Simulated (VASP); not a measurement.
# Pb2Au (I4/mcm) in VASP: single point with PBEsol

Aim: the single point of Pb2Au with PBEsol.

Everything below comes from runs of VASP 6.6.1. Logs are shortened: lines on timing, memory, paths and dates and some standing lists are left out, and cuts for length are marked.

## Step 1: The cell of the first run

It takes space group I4/mcm (No. 140, tetragonal). The conventional cell has a = 7.322 Å, b = 7.322 Å, c = 5.671 Å, α = 90.00°, β = 90.00°, γ = 90.00°. Pb (site symmetry m2m) has 4 Au at 3.10 Å and 11 Pb at 3.29 to 3.90 Å within 4.1 Å. Within 3.7 Å of Au (site symmetry 422) lie 2 Au at 2.84 Å and 8 Pb at 3.10 Å.

## Step 2: Single point, PBEsol

INCAR

```
SYSTEM = Pb2Au
  PREC = Accurate
  ENCUT = 520
  EDIFF = 1E-7
  ISMEAR = 0
  SIGMA = 0.1
  LREAL = .FALSE.
  LASPH = .TRUE.
  NELM = 80
  ALGO = Fast
  ISIF = 2
  LWAVE = .FALSE.
  LCHARG = .FALSE.
  GGA = PS
  NBANDS = 48
```

KPOINTS

```
Automatic mesh
0
G
  8 8 8
  0 0 0
```

POSCAR

```
Pb2Au
1.0
   -3.6612233577      3.6612233577      2.8355222697
    3.6612233577     -3.6612233577      2.8355222697
    3.6612233577      3.6612233577     -2.8355222697
Pb Au
4 2
Direct
    0.6587262642      0.1587262642      0.8174525284
    0.1587262642      0.3412737358      0.5000000000
    0.3412737358      0.8412737358      0.1825474716
    0.8412737358      0.6587262642      0.5000000000
    0.2500000000      0.2500000000      0.0000000000
    0.7500000000      0.7500000000      0.0000000000
```

Potentials or basis: VASP PAW PBE potentials, release 64 (Pb_d, Au).

On the command line:

```bash
$ cat potpaw_PBE.64/Pb_d/POTCAR potpaw_PBE.64/Au/POTCAR > POTCAR
$ mpirun -np 1 vasp_std > vasp.out
```

OUTCAR:

```text
SYSTEM = Pb2Au
   PREC = Accurate
   ENCUT = 520
   EDIFF = 1E-7
   ISMEAR = 0
   LREAL = .FALSE.
   LASPH = .TRUE.
   NELM = 80
   ISIF = 2
   GGA = PS

 ion  position               nearest neighbor table
   1  0.659  0.159  0.817-   5 3.10   6 3.10   5 3.10   6 3.10   3 3.29   3 3.41   3 3.41   4 3.67
                             2 3.67   2 3.67   4 3.67   4 3.90   2 3.90   2 3.90   4 3.90
   2  0.159  0.341  0.500-   6 3.10   5 3.10   5 3.10   6 3.10   4 3.29   4 3.41   4 3.41   3 3.67
                             1 3.67   1 3.67   3 3.67   1 3.90   3 3.90   1 3.90   3 3.90
   3  0.341  0.841  0.183-   5 3.10   6 3.10   5 3.10   6 3.10   1 3.29   1 3.41   1 3.41   2 3.67
                             4 3.67   4 3.67   2 3.67   2 3.90   4 3.90   4 3.90   2 3.90
   4  0.841  0.659  0.500-   5 3.10   6 3.10   6 3.10   5 3.10   2 3.29   2 3.41   2 3.41   1 3.67
                             1 3.67   3 3.67   3 3.67   1 3.90   3 3.90   3 3.90   1 3.90
   5  0.250  0.250  0.000-   6 2.84   6 2.84   2 3.10   3 3.10   4 3.10   2 3.10   4 3.10   1 3.10
                             1 3.10   3 3.10
   6  0.750  0.750  0.000-   5 2.84   5 2.84   3 3.10   4 3.10   2 3.10   4 3.10   2 3.10   1 3.10
                             3 3.10   1 3.10

  LATTYP: Found a body centered tetragonal cell.
 ALAT       =     7.3224467154
 C/A-ratio  =     0.7744739921

  Lattice vectors:

 A1 = (  -3.6612233577,   3.6612233577,   2.8355222697)
 A2 = (   3.6612233577,  -3.6612233577,   2.8355222697)
 A3 = (   3.6612233577,   3.6612233577,  -2.8355222697)

Analysis of symmetry for initial positions (statically):
=====================================================================
 Subroutine PRICEL returns:
 Original cell was already a primitive cell.

 Routine SETGRP: Setting up the symmetry group for a
 body centered tetragonal supercell.

 Subroutine GETGRP returns: Found 16 space group operations
 (whereof  8 operations were pure point group operations)
 out of a pool of 16 trial point group operations.

The static configuration has the point symmetry C_4h.
 The point group associated with its full space group is D_4h.

Analysis of symmetry for dynamics (positions and initial velocities):
=====================================================================
 Subroutine PRICEL returns:
 Original cell was already a primitive cell.

 Routine SETGRP: Setting up the symmetry group for a
 body centered tetragonal supercell.

 Subroutine GETGRP returns: Found 16 space group operations
 (whereof  8 operations were pure point group operations)
 out of a pool of 16 trial point group operations.

The dynamic configuration has the point symmetry C_4h.
 The point group associated with its full space group is D_4h.

[... 114 lines left out ...]
   POTIM  = 0.5000    time-step for ionic-motion
   TEBEG  =    0.0;   TEEND  =   0.0 temperature during run
   PSTRESS=    0.0 pullay stress
   NELECT =      78.0000    total number of electrons
   NUPDOWN=      -1.0000    fix difference up-down
   EMIN   =  10.00;   EMAX   =-10.00  energy-range for DOS
   EFERMI =   0.00;   METHOD = LEGACY
   ISMEAR =     0;   SIGMA  =   0.10  broadening in eV -4-tet -1-fermi 0-gaus
   EFERMI_NEDOS =   21; number of points for ismear=-14 and -15
   IALGO  =     68    algorithm
   IMIX   =      4    mixing-type and parameters
     AMIX     =   0.40;   BMIX     =  1.00
     AMIX_MAG =   1.60;   BMIX_MAG =  1.00
  volume/ion in A,a.u.               =      25.34       171.00
  Fermi-wavevector in a.u.,A,eV,Ry     =   1.310563  2.476605 23.369028  1.717575
  Thomas-Fermi vector in A             =   2.441085
   LORBIT       =      0    0 simple, 1 ext, 2 COOP (PROOUT), +10 PAW based schemes
   GGA     = PS    functional components
   LHFCALC =     F    Hartree Fock is set to
   AEXX    =    0.0000 exact exchange contribution
   IVDW    =     0    specifies the selected vdW correction
   LEPSILON=     F    determine dielectric tensor
   LRPA    =     F    only Hartree local field effects (RPA)
 non-spin polarized calculation
 RMM-DIIS sequential band-by-band and
 Gauss-broadening in eV      SIGMA  =   0.10
  energy-cutoff  :      520.00
  volume of cell :      152.04
 maximum number of plane-waves:      4150
 NGX is ok and might be reduce to    48
   NGX = 21   NGY = 21   NGZ = 21

 number of electron      77.9999998 magnetization

 Free energy of the ion-electron system (eV)
  ---------------------------------------------------
  ext. energy  EPLUGINS =         0.00000000
  ---------------------------------------------------
  free energy    TOTEN  =       -24.31117462 eV

  energy without entropy =      -24.30041269  energy(sigma->0) =      -24.30579365

 E-fermi :   7.7922     XC(G=0): -11.0166

 val. band max:        7.7575670714   @ k =  -0.1250   0.3750   0.1250
 cond. band min:       7.7960092920   @ k =  -0.3750   0.3750   0.2500
 fundamental gap:      0.0384422206
 Fermi energy:         7.7922372756

 k-point     1 :       0.0000    0.0000    0.0000
  band No.  band energies     occupation
      1      -9.1490      2.00000
      2      -9.1167      2.00000
      3      -9.0971      2.00000
      4      -9.0971      2.00000
      5      -9.0821      2.00000
      6      -9.0721      2.00000
[... 1213 lines left out ...]
     47      12.1228      0.00000
     48      12.1228      0.00000

 [... further k-points ...]

------------------------ aborting loop because EDIFF is reached ----------------------------------------

  FORCE on cell =-STRESS in cart. coord.  units (eV):
  Direction    XX          YY          ZZ          XY          YZ          ZX
  --------------------------------------------------------------------------------------
  -------------------------------------------------------------------------------------
  Total       -0.0905454     -0.0905454     -0.1010537      0.0000000      0.0000000      0.0000000
  in kB       -0.9541828     -0.9541828     -1.0649203      0.0000000      0.0000000      0.0000000
  external PRESSURE =      -0.9910953 kB  Pullay stress =       0.0000000 kB

 VOLUME and BASIS-vectors are now :
 -----------------------------------------------------------------------------
  energy-cutoff  :      520.00
  volume of cell :      152.04
      direct lattice vectors                 reciprocal lattice vectors
    -3.661223358  3.661223358  2.835522270     0.000000000  0.136566374  0.176334358
     3.661223358 -3.661223358  2.835522270     0.136566374  0.000000000  0.176334358
     3.661223358  3.661223358 -2.835522270     0.136566374  0.136566374  0.000000000

 POSITION                                       TOTAL-FORCE (eV/Angst)
 -----------------------------------------------------------------------------------
      1.16226      4.82349      0.00000         0.002166      0.002166      0.000000
      2.49896      1.16226      0.00000        -0.002166      0.002166      0.000000
      2.49896     -1.16226      2.83552        -0.002166     -0.002166     -0.000000
      1.16226      2.49896      2.83552         0.002166     -0.002166      0.000000
      0.00000      0.00000      1.41776         0.000000      0.000000      0.000000
      0.00000      0.00000      4.25328         0.000000      0.000000      0.000000
 -----------------------------------------------------------------------------------
    total drift:                                0.000000      0.000000     -0.000000

  FREE ENERGIE OF THE ION-ELECTRON SYSTEM (eV)
  ---------------------------------------------------
  free  energy   TOTEN  =       -24.3111746184 eV

  energy  without entropy=      -24.3004126857  energy(sigma->0) =      -24.30579365
```

OSZICAR:

```text
N       E                     dE             d eps       ncg     rms          rms(c)
DAV:   1     0.959032859773E+03    0.95903E+03   -0.37064E+04  5664   0.196E+03
DAV:   2     0.911342648979E+02   -0.86790E+03   -0.83797E+03  5728   0.542E+02
DAV:   3    -0.202182028865E+02   -0.11135E+03   -0.10598E+03  6704   0.223E+02
DAV:   4    -0.252169614928E+02   -0.49988E+01   -0.49656E+01  6752   0.487E+01
DAV:   5    -0.253963448474E+02   -0.17938E+00   -0.17936E+00  6912   0.862E+00    0.849E+00
RMM:   6    -0.244210407288E+02    0.97530E+00   -0.46389E+00  5785   0.798E+00    0.633E+00
RMM:   7    -0.243365230507E+02    0.84518E-01   -0.36584E-01  6438   0.449E+00    0.374E+00
RMM:   8    -0.243134654877E+02    0.23058E-01   -0.16165E-01  5949   0.197E+00    0.297E-01
RMM:   9    -0.243116206655E+02    0.18448E-02   -0.58226E-02  6489   0.180E+00    0.400E-01
RMM:  10    -0.243109250629E+02    0.69560E-03   -0.13814E-02  7055   0.828E-01    0.958E-02
RMM:  11    -0.243110981609E+02   -0.17310E-03   -0.36333E-03  7474   0.474E-01    0.552E-02
RMM:  12    -0.243111620475E+02   -0.63887E-04   -0.14337E-03  8392   0.243E-01    0.627E-02
RMM:  13    -0.243111718128E+02   -0.97654E-05   -0.18664E-04  7832   0.878E-02    0.238E-02
RMM:  14    -0.243111745710E+02   -0.27582E-05   -0.51791E-05  8574   0.449E-02    0.144E-02
RMM:  15    -0.243111746718E+02   -0.10078E-06   -0.10939E-05  8539   0.172E-02    0.111E-02
RMM:  16    -0.243111746331E+02    0.38661E-07   -0.17338E-06  6905   0.689E-03    0.106E-02
RMM:  17    -0.243111746184E+02    0.14743E-07   -0.31401E-07  4498   0.342E-03
   1 F= -.24311175E+02 E0= -.24305794E+02  d E =-.107619E-01
```

It took 4.9 min on 1 thread of Intel Xeon 6975P-C (Granite Rapids), shared host; peak memory 0.54 GiB.

Results:

| Item | Value |
| --- | --- |
| Free energy | -24.3112 eV |
| Pressure | -0.1 GPa |
| Largest force | 0.003 eV/Å |
| Band gap on the k mesh | zero (bands 39 and 40 overlap by 2.87 eV) |

Forces on the atoms (eV/Å):
```
Pb   0.002  0.002  0.000
Pb  -0.002  0.002  0.000
Pb  -0.002 -0.002  0.000
Pb   0.002 -0.002  0.000
Au   0.000  0.000  0.000
Au   0.000  0.000  0.000
```

Caveat: the PAW data sets were made with another functional, which shifts forces and pressure a little; spin-orbit coupling is left out, which moves the levels of the heavy elements.
